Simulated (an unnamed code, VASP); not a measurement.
# Mo12HI in two plane-wave programs

Aim: how closely do two programs agree when they are given the same cell, functional and k mesh? The structure shown is the end of the VASP relaxation below.

Main program and level: unnamed code; plane waves, with VASP 6.6.1 beside it; single point at PBEsol.

### 1. The structure

The cell holds 14 atoms: 12 Mo, 1 I and 1 H. Cell: a = 5.442 Å, b = 5.442 Å, c = 24.169 Å, α = 90.0°, β = 90.0°, γ = 109.5°. It derives from Mo. HI (upright) over a hollow site of the (1 1 0) slab of Mo, cut from the database cell (so at first; earlier steps may have moved the atoms). Vacuum lies along c.

### 2. VASP: relaxation, PBEsol

This run makes the geometry at which the two programs are then compared.

Lines of VASP's logs that name or quote its potential files are left out.

The input, INCAR:

```
SYSTEM = Mo12HI
PREC = Normal
ENCUT = 300
EDIFF = 1E-05
NELM = 120
ISMEAR = 0
SIGMA = 0.1
LREAL = Auto
ALGO = Fast
GGA = PS
NBANDS = 54
LORBIT = 11
LWAVE = .FALSE.
LCHARG = .FALSE.
KPAR = 2
NCORE = 2
IBRION = 2
NSW = 70
ISIF = 2
EDIFFG = -0.05
POTIM = 0.25
MAXMIX = 40
IDIPOL = 3
LDIPOL = .TRUE.
DIPOL = 0.5 0.5 0.43
ISYM = 0
```

The input, POSCAR:

```
Mo12HI
1.0
    5.4421036374      0.0000000000      0.0000000000
   -1.8140345458      5.1308645145      0.0000000000
    0.0000000000      0.0000000000     24.1690590130
Mo I H
12 1 1
Selective dynamics
Direct
    0.2500000000      0.2500000000      0.2991428000  F F F
    0.2500000000      0.7500000000      0.2991428000  F F F
    0.7500000000      0.2500000000      0.2991428000  F F F
    0.7500000000      0.7500000000      0.2991428000  F F F
    0.4962403730      0.5063950691      0.3863982161  T T T
    0.5085041930      0.9913480574      0.3827889665  T T T
    0.9964797948      0.5030890245      0.3845115501  T T T
    0.9932863914      0.0036537024      0.3864566301  T T T
    0.7385564060      0.7617152888      0.4811721669  T T T
    0.7647050374      0.2680586788      0.4778090384  T T T
    0.2320928533      0.7354849844      0.4778842301  T T T
    0.2471535051      0.2528317487      0.4778416612  T T T
    0.9744925029      0.5252539063      0.5720285988  T T T
    0.7322185012      0.7676495264      0.5536843742  T T T
```

The input, KPOINTS:

```
Automatic mesh
0
Gamma
4 4 1
0 0 0
```

PAW data sets: Mo, I and H (PBE family, release 64).

On the command line:

```bash
> mpirun -np 4 vasp_std
```

Numbers of over 12 decimals in the logs are rounded to 6 here.

What it wrote:

```text
[banner, memory and clock lines left out]
running    4 mpi-ranks, on    1 nodes
 distrk:  each k-point on    2 cores,    2 groups
 distr:  one band on    2 cores,    1 groups

 POSCAR found type information on POSCAR MoI H
 POSCAR found :  3 types and      14 ions
|                                                                             |
|               ----> ADVICE to this user running VASP <----                  |
|                                                                             |
|     You enforced a specific xc type in the INCAR file but a different       |
|     [... a line on the potential file left out ...]
|     I HOPE YOU KNOW WHAT YOU ARE DOING!                                     |
|                                                                             |

 LDA part: xc-table for (Slater+PW92), standard interpolation
 POSCAR, INCAR and KPOINTS ok, starting setup
 FFT: planning ... GRIDC
 FFT: planning ... GRID_SOFT
 FFT: planning ... GRID
 WAVECAR not read
 entering main loop
       N       E                     dE             d eps       ncg     rms          rms(c)
DAV:   1     0.351593216002E+03    0.35159E+03   -0.21656E+04  1080   0.742E+02
DAV:   2    -0.100837935746E+03   -0.45243E+03   -0.43140E+03  1552   0.192E+02
DAV:   3    -0.145060078230E+03   -0.44222E+02   -0.42435E+02  1220   0.640E+01
DAV:   4    -0.148664396555E+03   -0.36043E+01   -0.35250E+01  1872   0.158E+01
DAV:   5    -0.148743477546E+03   -0.79081E-01   -0.78112E-01  1592   0.249E+00    0.506E+01
RMM:   6    -0.140788721384E+03    0.79548E+01   -0.31282E+01  1111   0.153E+01    0.212E+01
RMM:   7    -0.158526504065E+03   -0.17738E+02   -0.48435E+01  1258   0.175E+01    0.222E+01
RMM:   8    -0.154509520384E+03    0.40170E+01   -0.67946E+01  1365   0.172E+01    0.197E+01
RMM:   9    -0.136843559693E+03    0.17666E+02   -0.17616E+01  1191   0.106E+01    0.389E+00
RMM:  10    -0.136904101588E+03   -0.60542E-01   -0.50515E+00  1432   0.514E+00    0.281E+00
RMM:  11    -0.136814264666E+03    0.89837E-01   -0.69228E-01  1340   0.190E+00    0.203E+00
RMM:  12    -0.136798231545E+03    0.16033E-01   -0.49504E-01  1294   0.159E+00    0.143E+00
RMM:  13    -0.136785579985E+03    0.12652E-01   -0.18467E-01  1347   0.103E+00    0.782E-01
RMM:  14    -0.136773885147E+03    0.11695E-01   -0.62118E-02  1290   0.624E-01    0.454E-01
[...]
RMM:  22    -0.136774757142E+03   -0.14113E-03   -0.62240E-05   906   0.194E-02    0.234E-02
RMM:  23    -0.136775079895E+03   -0.32275E-03   -0.12696E-04  1182   0.274E-02    0.137E-02
RMM:  24    -0.136775212132E+03   -0.13224E-03   -0.25860E-05   732   0.143E-02    0.130E-02
RMM:  25    -0.136775273039E+03   -0.60907E-04   -0.98917E-06   675   0.834E-03    0.927E-03
RMM:  26    -0.136775305454E+03   -0.32415E-04   -0.73685E-06   667   0.640E-03    0.493E-03
RMM:  27    -0.136775324076E+03   -0.18621E-04   -0.51436E-06   610   0.514E-03    0.258E-03
RMM:  28    -0.136775347560E+03   -0.23484E-04   -0.62043E-06   660   0.551E-03    0.190E-03
RMM:  29    -0.136775351971E+03   -0.44116E-05   -0.28469E-06   494   0.392E-03
   1 F= -.13677535E+03 E0= -.13674515E+03  d E =-.136775E+03
[... from here on, the cycles between the ionic steps are left out ...]
  34 F= -.13870496E+03 E0= -.13867516E+03  d E =-.381714E-02
  35 F= -.13870999E+03 E0= -.13867981E+03  d E =-.884657E-02
  36 F= -.13871224E+03 E0= -.13868205E+03  d E =-.225845E-02
  37 F= -.13871236E+03 E0= -.13868216E+03  d E =-.237245E-02
  38 F= -.13871392E+03 E0= -.13868390E+03  d E =-.156368E-02
  39 F= -.13871443E+03 E0= -.13868451E+03  d E =-.206878E-02
  40 F= -.13871421E+03 E0= -.13868451E+03  d E =-.184895E-02
  41 F= -.13871454E+03 E0= -.13868471E+03  d E =-.218552E-02
  42 F= -.13871553E+03 E0= -.13868564E+03  d E =-.982628E-03
  43 F= -.13871683E+03 E0= -.13868691E+03  d E =-.228106E-02
  44 F= -.13871683E+03 E0= -.13868691E+03  d E =-.228615E-02
 curvature: -10.66 expect dE=-0.362E-02 dE for cont linesearch -0.114E-04
 trial: gam= 0.50168 g(F)=  0.339E-03 g(S)=  0.000E+00 ort =-0.516E-04 (trialstep = 0.298E+01)
 search vector abs. value=  0.913E-03
 bond charge predicted
       N       E                     dE             d eps       ncg     rms          rms(c)
DAV:   1    -0.138717331786E+03   -0.50236E-03   -0.30421E-01  1080   0.190E+00    0.134E-01
RMM:   2    -0.138717440394E+03   -0.10861E-03   -0.32975E-03  1089   0.202E-01    0.169E-01
RMM:   3    -0.138717390871E+03    0.49523E-04   -0.12753E-03  1227   0.962E-02    0.583E-02
RMM:   4    -0.138717428675E+03   -0.37803E-04   -0.34967E-04  1407   0.459E-02    0.481E-02
RMM:   5    -0.138717419789E+03    0.88861E-05   -0.77803E-05  1076   0.255E-02
  45 F= -.13871742E+03 E0= -.13868736E+03  d E =-.589419E-03
 trial-energy change:   -0.000589  1 .order   -0.000603   -0.000935   -0.000271
 step:   4.1998(harm=  4.1998)  dis= 0.00849  next Energy=  -138.717489 (dE=-0.658E-03)
 reached required accuracy - stopping structural energy minimisation
```

Parts of OUTCAR (step 2):

```text
ion  position               nearest neighbor table
   1  0.250  0.250  0.299-   5 2.64   8 2.64   2 2.72   2 2.72   3 2.72   3 2.72   7 3.05   6 3.06
                             4 3.14   4 3.14
   2  0.250  0.750  0.299-   6 2.56   7 2.59   1 2.72   1 2.72   4 2.72   4 2.72   5 3.03   8 3.10
                             3 3.14   3 3.14
   3  0.750  0.250  0.299-   6 2.56   7 2.59   4 2.72   4 2.72   1 2.72   1 2.72   8 3.03   5 3.10
                             2 3.14   2 3.14
   4  0.750  0.750  0.299-   5 2.63   8 2.63   3 2.72   3 2.72   2 2.72   2 2.72   6 2.95   7 3.01
                             1 3.14   1 3.14
   5  0.496  0.506  0.386-   6 2.62   4 2.63   1 2.64   7 2.71  12 2.72   7 2.73   9 2.77   6 2.83
                             2 3.03   3 3.10  11 3.12   8 3.12  10 3.16   8 3.16
   6  0.509  0.991  0.383-   2 2.56   3 2.56   8 2.62   5 2.62   5 2.83   8 2.83  10 2.84  11 2.84
                             4 2.95   1 3.06   9 3.13   7 3.14   7 3.14  12 3.27
   7  0.996  0.503  0.385-   3 2.59   2 2.59  10 2.69  11 2.69   8 2.71   5 2.71   5 2.73   8 2.73
                             4 3.01   1 3.05   6 3.14   6 3.14  12 3.17   9 3.28
   8  0.993  0.004  0.386-   6 2.62   4 2.63   1 2.64   7 2.71  12 2.72   7 2.73   9 2.77   6 2.83
                             3 3.03   2 3.10  10 3.11   5 3.12  11 3.16   5 3.16
   9  0.739  0.762  0.481-  14 1.75  10 2.71  11 2.71  11 2.74  10 2.74   8 2.77   5 2.77  13 3.04
                             6 3.13  12 3.14  12 3.14   7 3.28
  10  0.765  0.268  0.478-  12 2.65   7 2.69   9 2.71  13 2.72   9 2.74  12 2.79   6 2.84  11 2.94
                             8 3.11   5 3.16  11 3.35
  11  0.232  0.735  0.478-  12 2.66   7 2.69   9 2.71  13 2.72   9 2.74  12 2.79   6 2.84  10 2.94
                             5 3.12   8 3.16  10 3.35
  12  0.247  0.253  0.478-  10 2.65  11 2.66   8 2.72   5 2.72  11 2.79  10 2.79   9 3.14   9 3.14
                             7 3.17   6 3.27  13 3.32
  13  0.974  0.525  0.572-  14 2.20  11 2.72  10 2.72   9 3.04  12 3.32
  14  0.732  0.768  0.554-   9 1.75  13 2.20

 Found     10 irreducible k-points:

   k-points           NKPTS =     10   k-points in BZ     NKDIM =     10   number of bands    NBANDS=     54

   dimension x,y,z NGX =    24 NGY =   24 NGZ =  108
   dimension x,y,z NGXF=    48 NGYF=   48 NGZF=  216

   ENCUT  =  300.0 eV  22.05 Ry    4.70 a.u.   7.69  7.69 34.13*2*pi/ulx,y,z

   NELECT =      80.0000    total number of electrons

 k-points in reciprocal lattice and weights: Automatic mesh
   0.00000000  0.00000000  0.00000000       0.062
   0.25000000  0.00000000  0.00000000       0.125
   0.00000000  0.25000000  0.00000000       0.125
   0.50000000  0.00000000  0.00000000       0.062
   0.00000000  0.50000000  0.00000000       0.062
   0.25000000  0.25000000  0.00000000       0.125
   0.50000000  0.25000000  0.00000000       0.125
   0.25000000  0.50000000  0.00000000       0.125
  -0.25000000  0.25000000  0.00000000       0.125
   0.50000000  0.50000000  0.00000000       0.062

 dipolmoment           0.000000      0.000000     -0.113120 electrons x Angstroem

 average (electrostatic) potential at core
       1 -43.7896       2 -43.7781       3 -43.7779       4 -43.7899       5 -43.9925
       6 -43.9853       7 -43.9865       8 -43.9923       9 -43.8608      10 -43.8829
      11 -43.8833      12 -43.8480      13 -97.7442      14 -37.0491

 E-fermi :  -0.6315

 k-point     1 :       0.0000    0.0000    0.0000
  band No.  band energies     occupation
    ...
     32      -1.7064      2.00000
     33      -1.6591      2.00000
     34      -1.6132      2.00000
     35      -1.0603      2.00000
     36      -0.6243      0.91801
     37      -0.5370      0.18139
     38      -0.0259      0.00000
     39       0.1679      0.00000
     40       0.3492      0.00000
     41       0.6515      0.00000
    ...

 k-point     2 :       0.2500    0.0000    0.0000
  band No.  band energies     occupation
    ...
     34      -1.4360      2.00000
     35      -1.2461      2.00000
     36      -1.1256      2.00000
     37      -0.8924      1.99978
     38      -0.7694      1.94881
     39      -0.5545      0.27596
     40      -0.3844      0.00047
     41      -0.2132      0.00000
     42       0.0252      0.00000
     43       0.3332      0.00000
    ...

 k-point     3 :       0.0000    0.2500    0.0000
  band No.  band energies     occupation
    ...
     34      -1.4360      2.00000
     35      -1.2461      2.00000
     36      -1.1256      2.00000
     37      -0.8924      1.99978
     38      -0.7694      1.94880
     39      -0.5545      0.27578
     40      -0.3844      0.00047
     41      -0.2132      0.00000
     42       0.0252      0.00000
     43       0.3332      0.00000
    ...

  Total      -11.8853573    -13.3439212     -0.5200942     -2.0616522     -0.0308730      0.0472555
  in kB      -28.2166680    -31.6794005     -1.2347400     -4.8945063     -0.0732947      0.1121878
  external PRESSURE =     -20.3769362 kB  Pullay stress =       0.0000000 kB

  energy-cutoff  :      300.00
  volume of cell :      674.87
      direct lattice vectors                 reciprocal lattice vectors
     5.442103637  0.000000000  0.000000000     0.183752473  0.064966310  0.000000000
    -1.814034546  5.130864514  0.000000000     0.000000000  0.194898929  0.000000000
     0.000000000  0.000000000 24.169059013     0.000000000  0.000000000  0.041375214

 POSITION                                       TOTAL-FORCE (eV/Angst)
 -----------------------------------------------------------------------------------
      0.90702      1.28272      7.23000        -0.037576      0.026961     -0.111403
      0.00000      3.84815      7.23000         0.035637      0.027090      0.130372
      3.62807      1.28272      7.23000        -0.013899     -0.042957      0.130918
      2.72105      3.84815      7.23000         0.004727     -0.003079     -0.179408
      1.80972      2.57386      9.34639         0.002241     -0.013990      0.000522
      2.70312      0.01259      9.27073        -0.006631      0.006557     -0.000365
      4.53071      2.56862      9.30471        -0.004599      0.001399      0.012894
      5.43285      0.00139      9.34642         0.011877      0.002684     -0.000183
      2.68392      3.87443     11.41845         0.000471      0.000336     -0.004903
      3.60445      1.32218     11.48178        -0.003927      0.014932     -0.000436
     -0.04522      3.85713     11.48175        -0.014678     -0.001571     -0.000233
      0.96077      1.24467     11.47951        -0.012001      0.009055      0.021698
     -0.40785      2.21237     13.71078         0.017702     -0.012350     -0.009122
      1.34529      4.82098     12.48777         0.020655     -0.015067      0.009650
 -----------------------------------------------------------------------------------
    total drift:                                0.003108     -0.001979     -0.033650

  FREE ENERGIE OF THE ION-ELECTRON SYSTEM (eV)
  ---------------------------------------------------
  free  energy   TOTEN  =      -138.7174197886 eV

  energy  without entropy=     -138.6572945805  energy(sigma->0) =     -138.68735718

 reached required accuracy - stopping structural energy minimisation

 vacuum level on the upper side and lower side of the slab         3.287         4.008

 total charge
# of ion       s       p       d       tot
------------------------------------------
    1        0.512   0.421   4.341   5.274
    2        0.521   0.425   4.358   5.305
    3        0.521   0.425   4.358   5.305
    4        0.512   0.422   4.343   5.276
    5        0.539   0.595   4.440   5.574
    6        0.538   0.603   4.435   5.576
    7        0.538   0.598   4.431   5.566
    8        0.539   0.595   4.440   5.574
    9        0.512   0.467   4.380   5.360
   10        0.471   0.505   4.402   5.378
   11        0.471   0.505   4.402   5.378
   12        0.494   0.465   4.381   5.339
   13        1.507   2.730   0.050   4.287
   14        0.520   0.016   0.000   0.537
--------------------------------------------------
tot          8.196   8.772  52.762  69.730

[... 3 further parts left out ...]
```

The PAW data sets were made with PBE, which is usual practice but a small mismatch for other functionals. The data set Mo keeps the semicore shell frozen, which is cheaper and a little less accurate.

(Part 1 of 2 ends here.)

[Lines on the potential files, build, host, timing and source positions are cut from VASP's logs without a mark.]

[Logs are printed without paths, hosts, clocks, repeated set-up lines and the standing remarks that a program may print on its own settings, such as how far it seeks lower states.]

[Hosts, paths, dates, database ids (printed as entryN), source tags and the programs' standing remarks are cut or masked in the printed files.]
